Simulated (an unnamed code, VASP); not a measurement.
## Cross-check of TiO2 (Rutile) between VASP and the unnamed code

Aim: how closely do two programs agree when they are given the same cell, functional and k mesh? The cell is taken from a series of runs on this material, whose earlier steps may have relaxed, scaled, displaced or heated it; both programs get it as it stands.

Method: plane waves, with VASP 6.6.1 beside it; PBE, in the unnamed code.

## Step 1: The starting structure

It takes space group P4_2/mnm (No. 136, tetragonal). Conventional cell: a = 4.776 Å, b = 4.776 Å, c = 3.076 Å, α = 90.00°, β = 90.00°, γ = 90.00°. Nearest to Ti lie 6 O at 2.00 to 2.09 Å. O has 3 Ti at 2.00 to 2.09 Å nearest. Farther neighbours and most contacts between anions are not listed.

Coordinates:

```cif
data_structure
_symmetry_space_group_name_H-M 'P4_2/mnm'
_symmetry_Int_Tables_number 136
_cell_length_a 4.7759
_cell_length_b 4.7759
_cell_length_c 3.0757
_cell_angle_alpha 90.000
_cell_angle_beta 90.000
_cell_angle_gamma 90.000
_cell_volume 70.15
loop_
_atom_site_label
_atom_site_type_symbol
_atom_site_symmetry_multiplicity
_atom_site_Wyckoff_symbol
_atom_site_fract_x
_atom_site_fract_y
_atom_site_fract_z
_atom_site_occupancy
Ti1 Ti 2 a 0.00000 0.00000 0.00000 1
O1 O 4 f 0.30956 0.30956 0.00000 1
```

## Step 2: VASP: single point, PBE, pair 1

A single point takes one fixed geometry, so differences don't come from the geometry; what else differs is listed under the comparison.

Lines of VASP's logs that name or quote its potential files are left out.

The input, INCAR:

```
SYSTEM = TiO2
PREC = Accurate
ENCUT = 600
EDIFF = 1E-06
NELM = 120
ISMEAR = -1
SIGMA = 0.02
LREAL = .FALSE.
ALGO = Normal
GGA = PE
NBANDS = 30
LASPH = .TRUE.
LORBIT = 11
LWAVE = .FALSE.
LCHARG = .FALSE.
ISIF = 2
GGA_COMPAT = .FALSE.
EFERMI = MIDGAP
KPAR = 2
```

The input, POSCAR:

```
TiO2
1.0
    4.7758880000      0.0000000000      0.0000000000
    0.0000000000      4.7758880000      0.0000000000
    0.0000000000      0.0000000000      3.0756960000
Ti O
2 4
Direct
    0.0000000000      0.0000000000      0.0000000000
    0.5000000000      0.5000000000      0.5000000000
    0.3095595385      0.3095595385      0.0000000000
    0.1904404615      0.8095595385      0.5000000000
    0.6904404615      0.6904404615      0.0000000000
    0.8095595385      0.1904404615      0.5000000000
```

The input, KPOINTS:

```
Automatic mesh
0
Gamma
6 6 8
0 0 0
```

Potentials, in the order of the species: Ti_sv and O (PBE family, release 64).

Command:

```bash
mpirun -np 2 vasp_std
```

Numbers of over 12 decimals in the logs are rounded to 6 here.

What it wrote:

```text
[banner, memory and clock lines left out]
running    2 mpi-ranks, on    1 nodes
 distrk:  each k-point on    1 cores,    2 groups
 distr:  one band on    1 cores,    1 groups

 POSCAR found type information on POSCAR TiO
 POSCAR found :  2 types and       6 ions
 LDA part: xc-table for (Slater+PW92), standard interpolation
 POSCAR, INCAR and KPOINTS ok, starting setup
 FFT: planning ... GRIDC
 FFT: planning ... GRID_SOFT
 FFT: planning ... GRID
 WAVECAR not read
 entering main loop
       N       E                     dE             d eps       ncg     rms          rms(c)
DAV:   1     0.699158360108E+03    0.69916E+03   -0.26765E+04  3000   0.204E+03
DAV:   2     0.540646976911E+02   -0.64509E+03   -0.61329E+03  3156   0.572E+02
DAV:   3    -0.663828696399E+02   -0.12045E+03   -0.11765E+03  4520   0.212E+02
DAV:   4    -0.716649491523E+02   -0.52821E+01   -0.52740E+01  4262   0.475E+01
DAV:   5    -0.718943686534E+02   -0.22942E+00   -0.22933E+00  4292   0.777E+00    0.286E+01
DAV:   6    -0.546015841163E+02    0.17293E+02   -0.11599E+02  3700   0.928E+01    0.139E+01
DAV:   7    -0.539584046118E+02    0.64318E+00   -0.23450E+01  3682   0.387E+01    0.769E+00
DAV:   8    -0.533961259594E+02    0.56228E+00   -0.15156E+00  3604   0.111E+01    0.409E+00
DAV:   9    -0.533795357701E+02    0.16590E-01   -0.10901E+00  4374   0.794E+00    0.223E+00
DAV:  10    -0.534022228326E+02   -0.22687E-01   -0.79565E-01  3962   0.767E+00    0.177E+00
DAV:  11    -0.533551339349E+02    0.47089E-01   -0.24185E-01  3746   0.376E+00    0.213E-01
DAV:  12    -0.533552356562E+02   -0.10172E-03   -0.99650E-03  3886   0.832E-01    0.521E-02
DAV:  13    -0.533552752503E+02   -0.39594E-04   -0.68097E-04  3986   0.233E-01    0.358E-02
DAV:  14    -0.533552671530E+02    0.80973E-05   -0.18498E-04  3958   0.108E-01    0.217E-02
DAV:  15    -0.533552590678E+02    0.80852E-05   -0.53524E-05  3824   0.706E-02    0.416E-03
DAV:  16    -0.533552592359E+02   -0.16804E-06   -0.18643E-06  2538   0.124E-02
   1 F= -.53355259E+02 E0= -.53355259E+02  d E =-.362214E-20
```

From OUTCAR (step 2):

```text
ion  position               nearest neighbor table
   1  0.000  0.000  0.000-   4 2.00   6 2.00   4 2.00   6 2.00   5 2.09   3 2.09
   2  0.500  0.500  0.500-   3 2.00   5 2.00   3 2.00   5 2.00   4 2.09   6 2.09
   3  0.310  0.310  0.000-   2 2.00   2 2.00   1 2.09
   4  0.190  0.810  0.500-   1 2.00   1 2.00   2 2.09
   5  0.690  0.690  0.000-   2 2.00   2 2.00   1 2.09
   6  0.810  0.190  0.500-   1 2.00   1 2.00   2 2.09

  LATTYP: Found a simple tetragonal cell.
 ALAT       =     4.7758880000
 C/A-ratio  =     0.6440050520

 Subroutine GETGRP returns: Found 16 space group operations
 (whereof  8 operations were pure point group operations)

The static configuration has the point symmetry D_2h.
 The point group associated with its full space group is D_4h.

 Found     50 irreducible k-points:

   k-points           NKPTS =     50   k-points in BZ     NKDIM =     50   number of bands    NBANDS=     30

   dimension x,y,z NGX =    40 NGY =   40 NGZ =   28
   dimension x,y,z NGXF=    80 NGYF=   80 NGZF=   56

   ENCUT  =  600.0 eV  44.10 Ry    6.64 a.u.   9.54  9.54  6.14*2*pi/ulx,y,z

   NELECT =      48.0000    total number of electrons

 k-points in reciprocal lattice and weights: Automatic mesh
   0.00000000  0.00000000  0.00000000       0.003
   0.16666667  0.00000000  0.00000000       0.014
   0.33333333  0.00000000  0.00000000       0.014
   0.50000000  0.00000000  0.00000000       0.007
   0.16666667  0.16666667  0.00000000       0.014
   0.33333333  0.16666667  0.00000000       0.028
   0.50000000  0.16666667  0.00000000       0.014
   0.33333333  0.33333333  0.00000000       0.014
   0.50000000  0.33333333  0.00000000       0.014
[...]
0.50000000  0.33333333  0.50000000       0.014
   0.50000000  0.50000000  0.50000000       0.003

 average (electrostatic) potential at core
       1 -77.7825       2 -77.7825       3 -70.3660       4 -70.3660       5 -70.3660
       6 -70.3660

 E-fermi :   4.4913

 k-point     1 :       0.0000    0.0000    0.0000
  band No.  band energies     occupation
    ...
     20       1.8255      2.00000
     21       2.9562      2.00000
     22       3.2894      2.00000
     23       3.2894      2.00000
     24       3.6182      2.00000
     25       5.3699      0.00000
     26       5.7172      0.00000
     27       5.8359      0.00000
     28       5.8393      0.00000
     29       5.8393      0.00000
    ...

 k-point     2 :       0.1667    0.0000    0.0000
  band No.  band energies     occupation
    ...
     20       1.8524      2.00000
     21       2.8168      2.00000
     22       2.8479      2.00000
     23       3.0923      2.00000
     24       3.5435      2.00000
     25       5.4983      0.00000
     26       5.8715      0.00000
     27       5.9161      0.00000
     28       5.9459      0.00000
     29       5.9913      0.00000
    ...

 k-point     3 :       0.3333    0.0000    0.0000
  band No.  band energies     occupation
    ...
     20       1.9233      2.00000
     21       1.9591      2.00000
     22       2.5026      2.00000
     23       2.8823      2.00000
     24       3.2880      2.00000
     25       5.7477      0.00000
     26       6.0110      0.00000
     27       6.0866      0.00000
     28       6.1365      0.00000
     29       6.3423      0.00000
    ...

  Total       -5.8434357     -5.8434357     -9.2910713      0.0000000      0.0000000      0.0000000
  in kB     -133.4526416   -133.4526416   -212.1898964      0.0000000      0.0000000      0.0000000
  external PRESSURE =    -159.6983932 kB  Pullay stress =       0.0000000 kB

  energy-cutoff  :      600.00
  volume of cell :       70.15
      direct lattice vectors                 reciprocal lattice vectors
     4.775888000  0.000000000  0.000000000     0.209385145  0.000000000  0.000000000
     0.000000000  4.775888000  0.000000000     0.000000000  0.209385145  0.000000000
     0.000000000  0.000000000  3.075696000     0.000000000  0.000000000  0.325129662

 POSITION                                       TOTAL-FORCE (eV/Angst)
 -----------------------------------------------------------------------------------
      0.00000      0.00000      0.00000         0.000000      0.000000      0.000000
      2.38794      2.38794      1.53785         0.000000      0.000000      0.000000
      1.47842      1.47842      0.00000        -0.020404     -0.020404     -0.000000
      0.90952      3.86637      1.53785         0.020404     -0.020404      0.000000
      3.29747      3.29747      0.00000         0.020404      0.020404      0.000000
      3.86637      0.90952      1.53785        -0.020404      0.020404      0.000000
 -----------------------------------------------------------------------------------
    total drift:                                0.000000     -0.000000     -0.000000

  FREE ENERGIE OF THE ION-ELECTRON SYSTEM (eV)
  ---------------------------------------------------
  free  energy   TOTEN  =       -53.3552592359 eV

  energy  without entropy=      -53.3552592359  energy(sigma->0) =      -53.35525924

 total charge
# of ion       s       p       d       tot
------------------------------------------
    1        2.193   6.231   1.607  10.032
    2        2.193   6.231   1.607  10.032
    3        1.564   3.445   0.000   5.009
    4        1.564   3.445   0.000   5.009
    5        1.564   3.445   0.000   5.009
    6        1.564   3.445   0.000   5.009
--------------------------------------------------
tot         10.642  26.244   3.215  40.101

[... 3 further parts left out ...]
```

The run ends at a pressure of -15.97 GPa, with forces up to 0.029 eV/Å.

## Step 3: unnamed code: single point, PBE, pair 1

The unnamed code runs on its PAW soft_1 files.

The same cell, functional, mesh and smearing now go to the unnamed code, which takes its cutoff from its data sets.

The input, input.yaml:

```yaml
crystal:
  lattice:
    - [4.775888, 0.0, 0.0]
    - [0.0, 4.775888, 0.0]
    - [0.0, 0.0, 3.075696]
  atoms:
    - { symbol: Ti, position: [0.0, 0.0, 0.0] }
    - { symbol: Ti, position: [0.5, 0.5, 0.5] }
    - { symbol: O, position: [0.3095595385, 0.3095595385, 0.0] }
    - { symbol: O, position: [0.1904404615, 0.8095595385, 0.5] }
    - { symbol: O, position: [0.6904404615, 0.6904404615, 0.0] }
    - { symbol: O, position: [0.8095595385, 0.1904404615, 0.5] }
kpoints:
  mp_grid: { grid: [6, 6, 8] }
  band_path:
    path:
      - [0.0, 0.0, 0.0]
      - [0.0, 0.5, 0.0]
      - [0.5, 0.5, 0.0]
      - [0.0, 0.0, 0.5]
      - [0.0, 0.5, 0.5]
      - [0.5, 0.5, 0.5]
    npoints: 1
hamiltonian:
  xc: pbe
  pseudopotentials: { kind: paw, paw: { folder: soft_1 } }
scf:
  occupations: { method: fermi_dirac, width: 0.02 }
  n_extra_bands: 6
output:
  eigenvalues: true
  forces: true
  stress: true
  write_density: true
  write_potential: true
  elf: true
  volumetric_format: npy
```

Command:

```bash
dft run input.yaml --threads 3 --pin off --max-ram 92160MiB --backend cuda --events-out ev --progress --plain --runs-dir out --devices 1 --max-vram 13GiB
```

What it wrote:

```text
scf.n_extra_bands = 6 over 24 filled bands (N_el = 48.0): the run solves 30 bands
GPUs: using 1 of 1 available (devices: 1).
Engine: dft, x86_64-unknown-linux-gnu
Pseudopotentials: kind: paw
Pseudopotential: Ti, paw, valence charge 12, recommended cutoff 420 eV (normal), soft_1/Ti.paw
Pseudopotential: O, paw, valence charge 6, recommended cutoff 420 eV (normal), soft_1/O.paw
Functional definition: PBE
  parameter kappa = 0.804
  parameter beta = 0.066725
  exchange = pbe_x(kappa = kappa, mu = beta*pi^2/3)
  correlation = pbe_c(beta = beta)
device memory: the entry about to start is reckoned to put 2.1 GiB on a device that reports 52.7 GiB free (of which the cap on the GPU budget leaves the run 13.0 GiB)
GPU FFT provider: cuFFT
GPU libraries: cuBLAS 13.8.2, cuFFT 12.4.0, cuSOLVER 12.3.4
Crystal: 6 atoms, lattice volume = 70.154 Å³
Basis set: ecut = 420 eV, 1387 PW (Γ), exchange–correlation on 64×64×48 points (8 copies of the dense FFT grid, shifted against one another)
Bands: 30, of which v1, the nominal top of the filled ones, is band 24 counted from 1 (23 counted from 0)
Symmetry: 16 space group operations
Space group: P42/mnm (ITA 136), of the structure as read, at distance tolerance 4.1e-5 Å
k-points: 50 of 288
Non-local potential: Ti, projectors of the file, l = 0: 3, l = 1: 2, l = 2: 3, l = 3: 1
Non-local potential: O, projectors of the file, l = 0: 2, l = 1: 2, l = 2: 1
PAW form: soft (Blöchl's): semilocal exchange-correlation on the pseudo side does not see the compensation charge
PAW one-centre angular grid: Ti, 590 points (default); XC on 64 Gauss nodes
PAW one-centre angular grid: O, 110 points (default); XC on 64 Gauss nodes
Initial density: superposition of atomic densities (chi_scale 0.1, normalization cell, long waves kept (reshape's long-wave potential 0.00 eV rms))
Initial wavefunctions: pseudopotential atomic-orbital guess
GPU buffer pool allocated for 24576 grid points (all kernels)
GPU transforms: local potential and band sums: pruned to the plane-wave sphere, on 32×32×24
Functional: x = pbe(κ = 0.804, μ = 0.219515), c = pbe(β = 0.066725)
SCF iter   1: F=—  HF=-7276.945646 eV  |F-HF|=—  |Δ(HF+E_count)|=         —  Δρ=5.19e-2  dr2=1.87e0  ethr=3.10e-3  ⟨swp⟩=5.1  Hψ=5065  notcnv=0
preconditioner: auto → Resta (q_TF=auto, 2.561 Å⁻¹)  ε∞=8.9  [insulator: Δε(μ)=1.920 eV  Ē_g=8.933 eV  σ=0.020 eV  W_gap=1.00  n_scr=18 (ndim 8)  ℏωp=25.1 eV  f_vac=0.000  D(μ)=0.00/eV (n_scr^D=0)  ε∞_Penn≈8.9]
SCF iter   2: F=—  HF=-7276.923164 eV  |F-HF|=—  |Δ(HF+E_count)|=   2.25e-2  Δρ=3.01e-2  dr2=6.00e-1  ethr=3.10e-3  ⟨swp⟩=2.0  Hψ=2125  notcnv=0  defer=75
SCF iter   3: F=—  HF=-7276.948230 eV  |F-HF|=—  |Δ(HF+E_count)|=   2.51e-2  Δρ=5.94e-3  dr2=3.11e-2  ethr=1.25e-3  ⟨swp⟩=2.9  Hψ=2387  notcnv=0  defer=75
SCF iter   4: F=—  HF=-7276.958255 eV  |F-HF|=—  |Δ(HF+E_count)|=   1.00e-2  Δρ=1.89e-3  dr2=3.33e-3  ethr=6.47e-5  ⟨swp⟩=2.1  Hψ=2462  notcnv=0  defer=75
SCF iter   5: F=—  HF=-7276.960350 eV  |F-HF|=—  |Δ(HF+E_count)|=   2.10e-3  Δρ=4.63e-4  dr2=1.63e-4  ethr=6.94e-6  ⟨swp⟩=2.0  Hψ=2237  notcnv=0  defer=75
SCF iter   6: F=—  HF=-7276.960577 eV  |F-HF|=—  |Δ(HF+E_count)|=   2.27e-4  Δρ=1.45e-4  dr2=1.86e-5  ethr=3.40e-7  ⟨swp⟩=2.0  Hψ=2382  notcnv=0  defer=75
SCF iter   7: F=—  HF=-7276.960932 eV  |F-HF|=—  |Δ(HF+E_count)|=   3.54e-4  Δρ=3.84e-5  dr2=1.12e-6  ethr=3.88e-8  ⟨swp⟩=2.0  Hψ=2072  notcnv=0  defer=75
SCF iter   8: F=-7276.960933 eV  HF=-7276.960933 eV  |F-HF|=4.66e-8  |Δ(HF+E_count)|=   1.20e-6  Δρ=8.03e-6  dr2=3.73e-8  ethr=2.08e-10  ⟨swp⟩=10.1  Hψ=10501  notcnv=0
SCF 1 converged in 8 iterations: F = -7276.960933 eV  dr2 = 3.73e-8
  greatest PAW one-centre occupation: 0.999 electrons in one spin orbital (limit 2), on the Ti atom at site 1 (counted from 0), in its partial waves of l = 0
device memory: the entry about to start is reckoned to put 1.0 GiB on a device that reports 62.4 GiB free (of which the cap on the GPU budget leaves the run 13.0 GiB)
NSCF: frozen V_eff on 6 k-points
SCF converged after 8 iterations
Free energy (F): -7276.960933 eV
Harris-Foulkes:  -7276.960933 eV  (|F-HF|=4.66e-8)
Internal energy: -7276.960933 eV  (E = F + TS)
E sigma→0 (E₀):  -7276.960933 eV
Fermi energy:    8.227646 eV
--- Per-component energies (eV) ---
  E_band       = -468.920807
  E_kinetic    = 1217.702422
  E_local      = -3397.466096  (includes V_loc(G=0)·N_el)
  E_nonlocal   = 320.539847
  E_hartree    = 1276.047745
  E_xc         = -516.988759
  E_vxc        = -653.895924  (∫ρ·V_xc dr)
  E_paw        = -2726.758223  (= ΣΔE_a)
  E_vpaw       = -507.897180  (= ΣTr[D̂ρ^β])
  E_aug_tail   = 0.002899  (compensation charges beyond the density's cutoff)
  E_ewald      = -3450.040769
  E_smearing   = -0.000000  (= −TS)
  E_closure    = 0.000000  (closes the sum)
  Σ components = -7276.960933   (vs F -7276.960933, Δ=0.00e0)
--- Forces (eV/Å), atoms counted from 1 ---
  atom   1  Ti     0.00000000     0.00000000     0.00000000
  atom   2  Ti     0.00000000     0.00000000     0.00000000
  atom   3  O     -0.00039971    -0.00039971     0.00000000
  atom   4  O      0.00039971    -0.00039971     0.00000000
  atom   5  O      0.00039971     0.00039971     0.00000000
  atom   6  O     -0.00039971     0.00039971     0.00000000
  max |Σ_I F_I| component: 4.93e-18 eV/Å
--- Stress (GPa, compression-positive) ---
      -13.589561       0.000000       0.000000
        0.000000     -13.589561       0.000000
        0.000000       0.000000     -21.852846
  P = ⅓ Tr σ = -16.3440 GPa (-163.440 kbar)
--- Band table (eV; the first three rows and the last of 50) ---
  k-point 0: bands = [... 20 lower, 6.7027, 7.0357, 7.0357, 7.3563, 9.1320, 9.4754, 9.5965, 9.5987, ... 2 higher]
  k-point 1: bands = [... 20 lower, 6.1505, 6.7603, 6.7603, 7.3180, 9.4225, 9.4890, 9.5642, 9.7870, ... 2 higher]
  k-point 2: bands = [... 20 lower, 5.7464, 6.1170, 6.1170, 7.0665, 9.3538, 9.6899, 9.8821, 10.1827, ... 2 higher]
  k-point 49: bands = [... 20 lower, 6.3932, 6.3932, 6.7030, 6.7030, 9.6338, 9.6338, 10.1211, 10.1211, ... 2 higher]
```

It took 7 s on 1 × NVIDIA H100 80GB HBM3 (shared by up to 6 runs) with 3 threads of AMD EPYC 7R13 (Zen 3), shared host; peak memory 0.94 GiB.

The column dr2 measures how far the density is from self-consistency, as an energy; F and HF (Harris–Foulkes) agree once it is small.

## Step 4: Side by side

Known differences besides the potentials themselves: the cutoff is 420 eV in the unnamed code and 600 eV in VASP. Total energies have different zeros and are not compared.

The two programs side by side:

```
              quantity  unnamed   VASP  difference
        pressure (GPa)  -16.34  -15.97       -0.37
gap on the k mesh (eV)   1.769   1.746      +0.023
```

The largest component of a force difference here is 20 meV/Å. A gap on the mesh is an upper bound, since the band edges may lie between its points.

(Continued in part 2 of 2.)

[Lines on the potential files, build, host, timing and source positions are cut from VASP's logs without a mark.]

[Logs are printed without paths, hosts, clocks, repeated set-up lines and the standing remarks that a program may print on its own settings, such as how far it seeks lower states.]

[Hosts, paths, dates, database ids (printed as entryN), source tags and the programs' standing remarks are cut or masked in the printed files.]

[VASP runs that did not converge can be left out without a line of their own.]
